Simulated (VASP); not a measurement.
# YSb (Fmmm) in VASP: single point with PBEsol

Aim: the single point of YSb with PBEsol.

All numbers are computed with VASP 6.6.1; they aren't measurements. Logs are shortened: lines on timing, memory, paths and dates and some standing lists are left out, and cuts for length are marked.

### 1 The cell of the first run

Symmetry: Fmmm, No. 69, orthorhombic system. Conventional cell: a = 6.074 Å, b = 6.190 Å, c = 6.306 Å, α = 90.00°, β = 90.00°, γ = 90.00°. Within 4.0 Å of Y (site symmetry mmm) lie 6 Sb at 3.04 to 3.15 Å. Within 4.0 Å of Sb (site symmetry mmm) lie 6 Y at 3.04 to 3.15 Å.

### 2 Single point, PBEsol (strain +0.0187 x Voigt [1, -1, 0, 0, 0, 0])

File INCAR:

```
PREC = Accurate ; ENCUT = 520
EDIFF = 1E-6 ; ISMEAR = 0
SIGMA = 0.15 ; LREAL = F
LASPH = T ; NELM = 60
ALGO = Normal ; ISIF = 2
LWAVE = F ; LCHARG = F
GGA = PS ; NBANDS = 15
```

File KPOINTS:

```
regular mesh
0
Gamma
  14 14 14
```

File POSCAR:

```
YSb
1.0
    0.0000000000      3.0371235000      3.0950000000
    3.1528765000      0.0000000000      3.0950000000
    3.1528765000      3.0371235000      0.0000000000
Y Sb
1 1
Direct
    0.5000000000      0.5000000000      0.5000000000
    0.0000000000      0.0000000000      0.0000000000
```

Potentials or basis: VASP PAW PBE potentials, release 64 (Y_sv, Sb).

Run with:

```console
$ cat potpaw_PBE.64/Y_sv/POTCAR potpaw_PBE.64/Sb/POTCAR > POTCAR
$ mpirun -np 1 vasp_std > vasp.out
```

OUTCAR:

```text
PREC = Accurate
   ENCUT = 520
   EDIFF = 1E-6
   ISMEAR = 0
   LREAL = F
   LASPH = T
   NELM = 60
   ISIF = 2
   GGA = PS

 ion  position               nearest neighbor table
   1  0.500  0.500  0.500-   2 3.04   2 3.04   2 3.10   2 3.10   2 3.15   2 3.15
   2  0.000  0.000  0.000-   1 3.04   1 3.04   1 3.10   1 3.10   1 3.15   1 3.15

  LATTYP: Found a face centered orthorhombic cell.
 ALAT       =     6.0742470000
 B/A-ratio  =     1.0190563538
 C/A-ratio  =     1.0381127076

  Lattice vectors:

 A1 = (  -3.1528765000,   0.0000000000,  -3.0950000000)
 A2 = (  -3.1528765000,   3.0371235000,   0.0000000000)
 A3 = (   0.0000000000,   3.0371235000,  -3.0950000000)

Analysis of symmetry for initial positions (statically):
=====================================================================
 Subroutine PRICEL returns:
 Original cell was already a primitive cell.

 Routine SETGRP: Setting up the symmetry group for a
 face centered orthorhombic supercell.

 Subroutine GETGRP returns: Found  8 space group operations
 (whereof  8 operations were pure point group operations)
 out of a pool of  8 trial point group operations.

The static configuration has the point symmetry D_2h.

Analysis of symmetry for dynamics (positions and initial velocities):
=====================================================================
 Subroutine PRICEL returns:
 Original cell was already a primitive cell.

 Routine SETGRP: Setting up the symmetry group for a
 face centered orthorhombic supercell.

 Subroutine GETGRP returns: Found  8 space group operations
 (whereof  8 operations were pure point group operations)
 out of a pool of  8 trial point group operations.

The dynamic configuration has the point symmetry D_2h.

 Subroutine INISYM returns: Found  8 space group operations
 (whereof  8 operations are pure point group operations),
 and found     1 'primitive' translations

----------------------------------------------------------------------------------------

                                     Primitive cell

  volume of cell :      59.2734

  direct lattice vectors                    reciprocal lattice vectors
     0.000000000  3.037123500  3.095000000    -0.158585343  0.164629459  0.161550889
     3.152876500  0.000000000  3.095000000     0.158585343 -0.164629459  0.161550889
     3.152876500  3.037123500  0.000000000     0.158585343  0.164629459 -0.161550889

  length of vectors
     4.336259235  4.418105389  4.377756204     0.279912235  0.279912235  0.279912235

  position of ions in fractional coordinates (direct lattice)
     0.500000000  0.500000000  0.500000000
     0.000000000  0.000000000  0.000000000

  ion indices of the primitive-cell ions
   primitive index   ion index
                 1           1
                 2           2

----------------------------------------------------------------------------------------

 KPOINTS: regular mesh

Automatic generation of k-mesh.
 Grid dimensions read from file:
 generate k-points for:   14   14   14

 Generating k-lattice:

  Cartesian coordinates                     Fractional coordinates (reciprocal lattice)
    -0.011327524  0.011759247  0.011539349     0.071428571  0.000000000  0.000000000
     0.011327524 -0.011759247  0.011539349     0.000000000  0.071428571  0.000000000
     0.011327524  0.011759247 -0.011539349     0.000000000  0.000000000  0.071428571

  Length of vectors
     0.019993731  0.019993731  0.019993731

  Shift w.r.t. Gamma in fractional coordinates (k-lattice)
     0.000000000  0.000000000  0.000000000

 Subroutine IBZKPT returns following result:
 ===========================================

 Found    428 irreducible k-points:

 Following reciprocal coordinates:
            Coordinates               Weight
  0.000000  0.000000  0.000000      1.000000
  0.071429  0.000000  0.000000      8.000000
  0.142857  0.000000  0.000000      8.000000
  0.214286  0.000000  0.000000      8.000000
  0.285714  0.000000 -0.000000      8.000000
  0.357143  0.000000  0.000000      8.000000
[... 16 lines left out ...]
  0.214286  0.142857  0.000000      8.000000
  0.285714  0.142857 -0.000000      8.000000
 [... further k-points ...]
   k-points           NKPTS =    428   k-points in BZ     NKDIM =    428   number of bands    NBANDS=     15
   number of dos      NEDOS =    301   number of ions     NIONS =      2
   total plane-waves  NPLWV =  41472
   dimension x,y,z NGX =    32 NGY =   36 NGZ =   36
   dimension x,y,z NGXF=    64 NGYF=   72 NGZF=   72
   ions per type =               1   1
   NGX,Y,Z   is equivalent  to a cutoff of  12.27, 13.55, 13.67 a.u.
   NGXF,Y,Z  is equivalent  to a cutoff of  24.54, 27.09, 27.34 a.u.
 SYSTEM =  unknown system
   PREC   = accura    normal or accurate (medium, high low for compatibility)
   ISTART =      0    job   : 0-new  1-cont  2-samecut
   ICHARG =      2    charge: 1-file 2-atom 10-const
   ISPIN  =      1    spin polarized calculation?
   LNONCOLLINEAR =      F non collinear calculations
   LSORBIT =      F    spin-orbit coupling
   LASPH  =      T    aspherical Exc in radial PAW
   ENCUT  =  520.0 eV  38.22 Ry    6.18 a.u.   8.06  8.21  8.14*2*pi/ulx,y,z
   NELM   =     60;   NELMIN=  2; NELMDL= -5     # of ELM steps
   EDIFF  = 0.1E-05   stopping-criterion for ELM
   LREAL  =      F    real-space projection
   EDIFFG = 0.1E-04   stopping-criterion for IOM
   NSW    =      0    number of steps for IOM
   IBRION =     -1    ionic relax: 0-MD 1-quasi-New 2-CG
   NFREE  =      0    steps in history (QN), initial steepest desc. (CG)
   ISIF   =      2    stress and relaxation
   ISYM   =      2    0-nonsym 1-usesym 2-fastsym
   POTIM  = 0.5000    time-step for ionic-motion
   TEBEG  =    0.0;   TEEND  =   0.0 temperature during run
   PSTRESS=    0.0 pullay stress
   NELECT =      16.0000    total number of electrons
   NUPDOWN=      -1.0000    fix difference up-down
   EMIN   =  10.00;   EMAX   =-10.00  energy-range for DOS
   EFERMI =   0.00;   METHOD = LEGACY
   ISMEAR =     0;   SIGMA  =   0.15  broadening in eV -4-tet -1-fermi 0-gaus
   EFERMI_NEDOS =   21; number of points for ismear=-14 and -15
   IALGO  =     38    algorithm
   IMIX   =      4    mixing-type and parameters
     AMIX     =   0.40;   BMIX     =  1.00
     AMIX_MAG =   1.60;   BMIX_MAG =  1.00
  volume/ion in A,a.u.               =      29.64       200.00
  Fermi-wavevector in a.u.,A,eV,Ry     =   1.058022  1.999372 15.230513  1.119411
  Thomas-Fermi vector in A             =   2.193316
   LORBIT       =      0    0 simple, 1 ext, 2 COOP (PROOUT), +10 PAW based schemes
   GGA     = PS    functional components
   LHFCALC =     F    Hartree Fock is set to
   AEXX    =    0.0000 exact exchange contribution
   IVDW    =     0    specifies the selected vdW correction
   LEPSILON=     F    determine dielectric tensor
   LRPA    =     F    only Hartree local field effects (RPA)
 non-spin polarized calculation
 Gauss-broadening in eV      SIGMA  =   0.15
  energy-cutoff  :      520.00
  volume of cell :       59.27
 maximum number of plane-waves:      1614
   NGX = 17   NGY = 17   NGZ = 17

 number of electron      16.0000000 magnetization

 Free energy of the ion-electron system (eV)
  ---------------------------------------------------
  ext. energy  EPLUGINS =         0.00000000
  ---------------------------------------------------
  free energy    TOTEN  =       -13.75100735 eV

  energy without entropy =      -13.74743376  energy(sigma->0) =      -13.74922055

 E-fermi :   5.0011     XC(G=0):  -9.7912

 val. band max:        4.9981845597   @ k =   0.2857   0.2857   0.0000
 cond. band min:       5.0019616037   @ k =   0.4286   0.3571   0.0000
 fundamental gap:      0.0037770439
 Fermi energy:         5.0010805873

 k-point     1 :       0.0000    0.0000    0.0000
  band No.  band energies     occupation
      1     -37.7931      2.00000
      2     -17.7835      2.00000
      3     -17.7744      2.00000
      4     -17.7691      2.00000
      5      -4.8649      2.00000
      6       5.7093      0.00000
      7       5.7439      0.00000
      8       5.7818      0.00000
      9       5.9486      0.00000
     10       6.0685      0.00000
     11       6.1898      0.00000
     12       6.5950      0.00000
     13       6.7437      0.00000
     14       8.9037      0.00000
     15      11.4866      0.00000

 k-point     2 :       0.0714    0.0000    0.0000
  band No.  band energies     occupation
      1     -37.7928      2.00000
      2     -17.7858      2.00000
      3     -17.7765      2.00000
      4     -17.7704      2.00000
      5      -4.8108      2.00000
      6       5.0611      0.57140
      7       5.2655      0.01268
      8       5.3347      0.00166
      9       6.1387      0.00000
     10       6.2414      0.00000
     11       6.4086      0.00000
     12       7.0570      0.00000
     13       7.2060      0.00000
     14       9.2769      0.00000
     15      11.6501      0.00000

 k-point     3 :       0.1429    0.0000    0.0000
  band No.  band energies     occupation
      1     -37.7921      2.00000
      2     -17.7968      2.00000
      3     -17.7802      2.00000
      4     -17.7713      2.00000
      5      -4.6528      2.00000
      6       4.0956      2.00000
      7       4.6729      1.99803
      8       4.7372      1.98715
      9       6.3324      0.00000
     10       6.4228      0.00000
     11       6.5803      0.00000
     12       7.8783      0.00000
     13       8.0396      0.00000
     14      10.1104      0.00000
     15      12.0492      0.00000

 k-point     4 :       0.2143    0.0000    0.0000
  band No.  band energies     occupation
      1     -37.7911      2.00000
      2     -17.8166      2.00000
      3     -17.7827      2.00000
      4     -17.7717      2.00000
      5      -4.4050      2.00000
      6       3.1238      2.00000
      7       4.1559      2.00000
      8       4.2100      2.00000
      9       6.6153      0.00000
     10       6.6840      0.00000
     11       6.7090      0.00000
     12       8.7771      0.00000
     13       8.9571      0.00000
     14      10.8114      0.00000
     15      12.3895      0.00000
[... 307 lines left out ...]
 k-point    22 :       0.1429    0.1429    0.0000
  band No.  band energies     occupation
      1     -37.7918      2.00000
      2     -17.7906      2.00000
      3     -17.7888      2.00000
      4     -17.7762      2.00000
      5      -4.5965      2.00000
      6       3.6529      2.00000
      7       4.8528      1.83795
      8       4.8938      1.68842
      9       5.6703      0.00000
     10       6.7721      0.00000
     11       7.2664      0.00000
     12       7.3960      0.00000
     13       7.8743      0.00000
     14      10.9142      0.00000
     15      12.2861      0.00000

 k-point    23 :       0.2143    0.1429    0.0000
  band No.  band energies     occupation
      1     -37.7910      2.00000
      2     -17.8047      2.00000
      3     -17.7897      2.00000
      4     -17.7783      2.00000
      5      -4.4304      2.00000
      6       3.1014      2.00000
      7       4.4424      2.00000
      8       4.5853      1.99991
      9       5.7196      0.00000
     10       6.8911      0.00000
     11       7.4419      0.00000
     12       7.8745      0.00000
     13       8.4335      0.00000
     14      11.7272      0.00000
     15      12.6461      0.00000

 k-point    24 :       0.2857    0.1429   -0.0000
  band No.  band energies     occupation
      1     -37.7901      2.00000
      2     -17.8239      2.00000
      3     -17.7914      2.00000
      4     -17.7793      2.00000
      5      -4.1928      2.00000
      6       2.5236      2.00000
      7       3.8850      2.00000
      8       4.2039      2.00000
      9       5.9492      0.00000
     10       7.1644      0.00000
     11       7.5531      0.00000
     12       8.4857      0.00000
     13       9.2530      0.00000
     14      11.5277      0.00000
     15      12.7659      0.00000

 [... further k-points ...]
[... 5 lines left out ...]
  --------------------------------------------------------------------------------------
  -------------------------------------------------------------------------------------
  Total       -1.5336520      0.1828200     -0.7795526      0.0000000      0.0000000      0.0000000
  in kB      -41.4550407      4.9416752    -21.0715240      0.0000000      0.0000000      0.0000000
  external PRESSURE =     -19.1949632 kB  Pullay stress =       0.0000000 kB

 VOLUME and BASIS-vectors are now :
 -----------------------------------------------------------------------------
  energy-cutoff  :      520.00
  volume of cell :       59.27
      direct lattice vectors                 reciprocal lattice vectors
     0.000000000  3.037123500  3.095000000    -0.158585343  0.164629459  0.161550889
     3.152876500  0.000000000  3.095000000     0.158585343 -0.164629459  0.161550889
     3.152876500  3.037123500  0.000000000     0.158585343  0.164629459 -0.161550889

 POSITION                                       TOTAL-FORCE (eV/Angst)
 -----------------------------------------------------------------------------------
      3.15288      3.03712      3.09500         0.000000      0.000000     -0.000000
      0.00000      0.00000      0.00000        -0.000000     -0.000000      0.000000
 -----------------------------------------------------------------------------------
    total drift:                                0.000000     -0.000000      0.000000

  FREE ENERGIE OF THE ION-ELECTRON SYSTEM (eV)
  ---------------------------------------------------
  free  energy   TOTEN  =       -13.7510073487 eV

  energy  without entropy=      -13.7474337600  energy(sigma->0) =      -13.74922055
```

It took 8.2 min on 1 thread of Oxide Virtual Turin-like, shared host; peak memory 0.54 GiB.

Results:

| Quantity | Value |
| --- | --- |
| Free energy | -13.7510 eV |
| Pressure | -1.9 GPa |
| Band gap on the k mesh | zero (band 8 reaches 5.78 eV, above the bottom of band 9 at 4.52 eV) |

Levels at points of the mesh, in eV from the Fermi level:
| k point | band 6 | band 7 | band 8 | band 9 | band 10 | band 11 |
| --- | --- | --- | --- | --- | --- | --- |
| (0.00, 0.00, 0.00) | 0.71 | 0.74 | 0.78 | 0.95 | 1.07 | 1.19 |
| (0.50, 0.00, 0.00) | -4.22 | -1.80 | -1.77 | 2.83 | 2.91 | 3.12 |
| (0.50, 0.50, 0.00) | -2.90 | -0.76 | -0.70 | -0.48 | 2.46 | 2.89 |
| (0.50, 0.00, 0.50) | -2.81 | -0.86 | -0.82 | -0.48 | 2.53 | 2.83 |
| (0.00, 0.50, 0.50) | -2.99 | -0.65 | -0.62 | -0.48 | 2.47 | 2.88 |

Caveat: the cell differs from its parent crystal (strain +0.0187 x Voigt [1, -1, 0, 0, 0, 0]); the PAW data sets were made with another functional, which shifts forces and pressure a little; spin-orbit coupling is left out, which moves the levels of the heavy elements.
